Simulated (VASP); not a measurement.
# GdZnGe (P-6m2) in VASP: single point with PBEsol

Aim: the single point of GdZnGe with PBEsol.

Program: VASP 6.6.1. These are calculated values, not measurements. Logs are shortened: lines on timing, memory, paths and dates and some standing lists are left out, and cuts for length are marked.

### 1 The cell of the first run

Symmetry: P-6m2, No. 187, hexagonal system. Conventional cell: a = 4.144 Å, b = 4.144 Å, c = 4.047 Å, α = 90.00°, β = 90.00°, γ = 120.00°. Gd (site symmetry -6m2) has 6 Ge at 3.13 Å and 6 Zn at 3.13 Å and 8 Gd at 4.05 to 4.14 Å within 4.2 Å. Ge (site symmetry -6m2) has 3 Zn at 2.39 Å and 6 Gd at 3.13 Å within 3.2 Å. Within 3.2 Å of Zn (site symmetry -6m2) lie 3 Ge at 2.39 Å and 6 Gd at 3.13 Å.

### 2 Single point, PBEsol, collinear spin, ferromagnetic start

Input file INCAR:

```
SYSTEM = GdZnGe
  ALGO = Normal
  EDIFF = 1E-6
  ENCUT = 520
  GGA = PS
  ISIF = 2
  ISMEAR = 0
  ISPIN = 2
  LASPH = .True.
  LCHARG = .False.
  LMAXMIX = 6
  LORBIT = 11
  LREAL = .False.
  LWAVE = .False.
  MAGMOM = 7 0 0
  NBANDS = 33
  NELM = 150
  PREC = Accurate
  SIGMA = 0.05
```

Input file KPOINTS:

```
k-points
0
Gamma
  8 8 8
  0 0 0
```

Input file POSCAR:

```
GdZnGe
1.0
    4.1443686884      0.0000000000      0.0000000000
   -2.0721843442      3.5891285668      0.0000000000
    0.0000000000      0.0000000000      4.0468908447
Gd Ge Zn
1 1 1
Direct
    0.6666666667      0.3333333333      0.0000000000
    0.3333333333      0.6666666667      0.5000000000
    0.0000000000      0.0000000000      0.5000000000
```

Potentials or basis: VASP PAW PBE potentials, release 64 (Gd, Ge_d, Zn).

Launch:

```sh
$ cat potpaw_PBE.64/Gd/POTCAR potpaw_PBE.64/Ge_d/POTCAR potpaw_PBE.64/Zn/POTCAR > POTCAR
$ mpirun -np 1 vasp_std > vasp.out
```

OUTCAR:

```text
SYSTEM = GdZnGe
   EDIFF = 1E-6
   ENCUT = 520
   GGA = PS
   ISIF = 2
   ISMEAR = 0
   ISPIN = 2
   LASPH = .True.
   LORBIT = 11
   LREAL = .False.
   NELM = 150
   PREC = Accurate

 ion  position               nearest neighbor table
   1  0.667  0.333  0.000-   2 3.13   2 3.13   3 3.13   3 3.13   2 3.13   2 3.13   3 3.13   3 3.13
                             3 3.13   3 3.13   2 3.13   2 3.13
   2  0.333  0.667  0.500-   3 2.39   3 2.39   3 2.39   1 3.13   1 3.13   1 3.13   1 3.13   1 3.13
                             1 3.13
   3  0.000  0.000  0.500-   2 2.39   2 2.39   2 2.39   1 3.13   1 3.13   1 3.13   1 3.13   1 3.13
                             1 3.13

  LATTYP: Found a hexagonal cell.
 ALAT       =     4.1443686884
 C/A-ratio  =     0.9764794469

  Lattice vectors:

 A1 = (   4.1443686884,   0.0000000000,   0.0000000000)
 A2 = (  -2.0721843442,   3.5891285668,   0.0000000000)
 A3 = (   0.0000000000,   0.0000000000,   4.0468908447)

Analysis of symmetry for initial positions (statically):
=====================================================================
 Subroutine PRICEL returns:
 Original cell was already a primitive cell.

 Routine SETGRP: Setting up the symmetry group for a
 hexagonal supercell.

 Subroutine GETGRP returns: Found 12 space group operations
 (whereof 12 operations were pure point group operations)
 out of a pool of 24 trial point group operations.

The static configuration has the point symmetry D_3h.

Analysis of symmetry for dynamics (positions and initial velocities):
=====================================================================
 Subroutine PRICEL returns:
 Original cell was already a primitive cell.

 Routine SETGRP: Setting up the symmetry group for a
 hexagonal supercell.

 Subroutine GETGRP returns: Found 12 space group operations
 (whereof 12 operations were pure point group operations)
 out of a pool of 24 trial point group operations.

The dynamic configuration has the point symmetry D_3h.

Analysis of structural, dynamic, and magnetic symmetry:
=====================================================================
 Subroutine PRICEL returns:
 Original cell was already a primitive cell.

 Routine SETGRP: Setting up the symmetry group for a
 hexagonal supercell.

 Subroutine GETGRP returns: Found 12 space group operations
 (whereof 12 operations were pure point group operations)
 out of a pool of 24 trial point group operations.

The overall configuration has the point symmetry D_3h.

 Subroutine INISYM returns: Found 12 space group operations
 (whereof 12 operations are pure point group operations),
 and found     1 'primitive' translations

----------------------------------------------------------------------------------------

                                     Primitive cell

  volume of cell :      60.1962

  direct lattice vectors                    reciprocal lattice vectors
     4.144368688  0.000000000  0.000000000     0.241291274  0.139309582  0.000000000
    -2.072184344  3.589128567  0.000000000     0.000000000  0.278619164  0.000000000
     0.000000000  0.000000000  4.046890845     0.000000000  0.000000000  0.247103280

  length of vectors
     4.144368688  4.144368688  4.046890845     0.278619164  0.278619164  0.247103280

  position of ions in fractional coordinates (direct lattice)
     0.666666667  0.333333333  0.000000000
     0.333333333  0.666666667  0.500000000
     0.000000000  0.000000000  0.500000000

  ion indices of the primitive-cell ions
   primitive index   ion index
                 1           1
                 2           2
                 3           3

----------------------------------------------------------------------------------------

 KPOINTS: k-points

Automatic generation of k-mesh.
 Grid dimensions read from file:
 generate k-points for:    8    8    8

 Generating k-lattice:

  Cartesian coordinates                     Fractional coordinates (reciprocal lattice)
     0.030161409  0.017413698  0.000000000     0.125000000  0.000000000  0.000000000
     0.000000000  0.034827395  0.000000000     0.000000000  0.125000000  0.000000000
     0.000000000  0.000000000  0.030887910     0.000000000  0.000000000  0.125000000

  Length of vectors
     0.034827395  0.034827395  0.030887910

  Shift w.r.t. Gamma in fractional coordinates (k-lattice)
     0.000000000  0.000000000  0.000000000

 Subroutine IBZKPT returns following result:
 ===========================================

 Found     50 irreducible k-points:

 Following reciprocal coordinates:
            Coordinates               Weight
  0.000000  0.000000  0.000000      1.000000
  0.125000  0.000000  0.000000      6.000000
  0.250000  0.000000  0.000000      6.000000
  0.375000  0.000000  0.000000      6.000000
  0.500000  0.000000  0.000000      3.000000
  0.125000  0.125000  0.000000      6.000000
[... 16 lines left out ...]
  0.250000  0.000000  0.250000     12.000000
  0.375000  0.000000  0.250000     12.000000
 [... further k-points ...]
   k-points           NKPTS =     50   k-points in BZ     NKDIM =     50   number of bands    NBANDS=     33
   number of dos      NEDOS =    301   number of ions     NIONS =      3
   total plane-waves  NPLWV =  30720
   dimension x,y,z NGX =    32 NGY =   32 NGZ =   30
   dimension x,y,z NGXF=    64 NGYF=   64 NGZF=   60
   ions per type =               1   1   1
   NGX,Y,Z   is equivalent  to a cutoff of  12.84, 12.84, 12.32 a.u.
   NGXF,Y,Z  is equivalent  to a cutoff of  25.67, 25.67, 24.65 a.u.
 SYSTEM =  GdZnGe
   PREC   = accura    normal or accurate (medium, high low for compatibility)
   ISTART =      0    job   : 0-new  1-cont  2-samecut
   ICHARG =      2    charge: 1-file 2-atom 10-const
   ISPIN  =      2    spin polarized calculation?
   LNONCOLLINEAR =      F non collinear calculations
   LSORBIT =      F    spin-orbit coupling
   LASPH  =      T    aspherical Exc in radial PAW
   ENCUT  =  520.0 eV  38.22 Ry    6.18 a.u.   7.71  7.71  7.52*2*pi/ulx,y,z
   NELM   =    150;   NELMIN=  2; NELMDL= -5     # of ELM steps
   EDIFF  = 0.1E-05   stopping-criterion for ELM
   LREAL  =      F    real-space projection
[... 7 lines left out ...]
   TEBEG  =    0.0;   TEEND  =   0.0 temperature during run
   PSTRESS=    0.0 pullay stress
   NELECT =      44.0000    total number of electrons
   NUPDOWN=      -1.0000    fix difference up-down
   EMIN   =  10.00;   EMAX   =-10.00  energy-range for DOS
   EFERMI =   0.00;   METHOD = LEGACY
   ISMEAR =     0;   SIGMA  =   0.05  broadening in eV -4-tet -1-fermi 0-gaus
   EFERMI_NEDOS =   21; number of points for ismear=-14 and -15
   IALGO  =     38    algorithm
   IMIX   =      4    mixing-type and parameters
     AMIX     =   0.40;   BMIX     =  1.00
     AMIX_MAG =   1.60;   BMIX_MAG =  1.00
  volume/ion in A,a.u.               =      20.07       135.41
  Fermi-wavevector in a.u.,A,eV,Ry     =   1.474697  2.786773 29.589010  2.174731
  Thomas-Fermi vector in A             =   2.589437
   LORBIT       =     11    0 simple, 1 ext, 2 COOP (PROOUT), +10 PAW based schemes
   GGA     = PS    functional components
   LHFCALC =     F    Hartree Fock is set to
   AEXX    =    0.0000 exact exchange contribution
   IVDW    =     0    specifies the selected vdW correction
   LEPSILON=     F    determine dielectric tensor
   LRPA    =     F    only Hartree local field effects (RPA)
 spin polarized calculation
 Gauss-broadening in eV      SIGMA  =   0.05
  energy-cutoff  :      520.00
  volume of cell :       60.20
 maximum number of plane-waves:      1641
 NGX is ok and might be reduce to    32
   NGX = 15   NGY = 15   NGZ = 15

 number of electron      44.0000002 magnetization       7.1545798

 Free energy of the ion-electron system (eV)
  ---------------------------------------------------
  ext. energy  EPLUGINS =         0.00000000
  ---------------------------------------------------
  free energy    TOTEN  =       -20.63950302 eV

  energy without entropy =      -20.63726122  energy(sigma->0) =      -20.63838212

 E-fermi :   4.3015     XC(G=0): -11.3404

 val. band max:        4.2982451120   @ k =   0.2500   0.0000   0.3750
 cond. band min:       4.3086289216   @ k =   0.0000   0.0000   0.3750
 fundamental gap:      0.0103838097
 Fermi energy:         4.3015435946

 spin component 1

 k-point     1 :       0.0000    0.0000    0.0000
  band No.  band energies     occupation
      1     -40.7162      1.00000
      2     -19.7017      1.00000
      3     -19.7017      1.00000
      4     -19.6482      1.00000
      5     -19.6480      1.00000
      6     -19.6480      1.00000
[... 25 lines left out ...]
     32       9.6302      0.00000
     33       9.7319      0.00000
[... 797 lines left out ...]
      3     -19.6947      1.00000
      4     -19.6563      1.00000
      5     -19.6545      1.00000
      6     -19.6428      1.00000
[... 25 lines left out ...]
     32      11.1247      0.00000
     33      12.9508      0.00000

 [... further k-points ...]

 spin component 2

 k-point     1 :       0.0000    0.0000    0.0000
  band No.  band energies     occupation
      1     -37.5789      1.00000
      2     -19.7045      1.00000
      3     -19.7045      1.00000
      4     -19.6559      1.00000
      5     -19.6551      1.00000
      6     -19.6551      1.00000
[... 25 lines left out ...]
     32      10.1757      0.00000
     33      10.3178      0.00000
[... 797 lines left out ...]
      3     -19.6997      1.00000
      4     -19.6595      1.00000
      5     -19.6586      1.00000
      6     -19.6501      1.00000
[... 25 lines left out ...]
     32      11.8111      0.00000
     33      13.3455      0.00000

 [... further k-points ...]
[... 5 lines left out ...]
  --------------------------------------------------------------------------------------
  -------------------------------------------------------------------------------------
  Total        0.0913943      0.0913943      0.0486570      0.0000000      0.0000000      0.0000000
  in kB        2.4325446      2.4325446      1.2950514      0.0000000      0.0000000      0.0000000
  external PRESSURE =       2.0533802 kB  Pullay stress =       0.0000000 kB

 VOLUME and BASIS-vectors are now :
 -----------------------------------------------------------------------------
  energy-cutoff  :      520.00
  volume of cell :       60.20
      direct lattice vectors                 reciprocal lattice vectors
     4.144368688  0.000000000  0.000000000     0.241291274  0.139309582  0.000000000
    -2.072184344  3.589128567  0.000000000     0.000000000  0.278619164  0.000000000
     0.000000000  0.000000000  4.046890845     0.000000000  0.000000000  0.247103280

 POSITION                                       TOTAL-FORCE (eV/Angst)
 -----------------------------------------------------------------------------------
      2.07218      1.19638      0.00000         0.000000     -0.000000      0.000000
     -0.00000      2.39275      2.02345         0.000000      0.000000      0.000000
      0.00000      0.00000      2.02345         0.000000      0.000000      0.000000
 -----------------------------------------------------------------------------------
    total drift:                               -0.000001      0.000001     -0.000000

  FREE ENERGIE OF THE ION-ELECTRON SYSTEM (eV)
  ---------------------------------------------------
  free  energy   TOTEN  =       -20.6395030174 eV

  energy  without entropy=      -20.6372612190  energy(sigma->0) =      -20.63838212

 total charge

# of ion       s       p       d       f       tot
--------------------------------------------------
    1        2.022   5.592   0.551   6.992  15.156
    2        1.103   1.357  10.013   0.000  12.473
    3        0.636   0.625   9.704   0.000  10.965
--------------------------------------------------
tot          3.761   7.574  20.267   6.992  38.595

 magnetization (x)

# of ion       s       p       d       f       tot
--------------------------------------------------
    1       -0.005  -0.073   0.112   6.811   6.845
    2       -0.008  -0.027   0.005   0.000  -0.031
    3       -0.008   0.004   0.004   0.000   0.000
--------------------------------------------------
tot         -0.021  -0.096   0.120   6.811   6.814
```

Wall time 7.7 min (1 thread of AMD EPYC 9R45 (Zen 5), shared host); peak memory 0.31 GiB.

What came out:

```
Free energy                                           : -20.6395 eV
Pressure                                              : 0.2 GPa
Net moment                                            : 7.15 μB per cell
Site moments                                          : Gd +6.84; Ge -0.03; Zn +0.00 μB
Valence electrons inside the program's atomic spheres : Gd 15.16; Ge 12.47; Zn 10.96
```

Caveat: the PAW data sets were made with another functional, which shifts forces and pressure a little; spin-orbit coupling is left out, which moves the levels of the heavy elements; semilocal functionals describe open f shells poorly, which spoils levels, moments and volumes. The state reached can hang on the start; a lower one may exist.
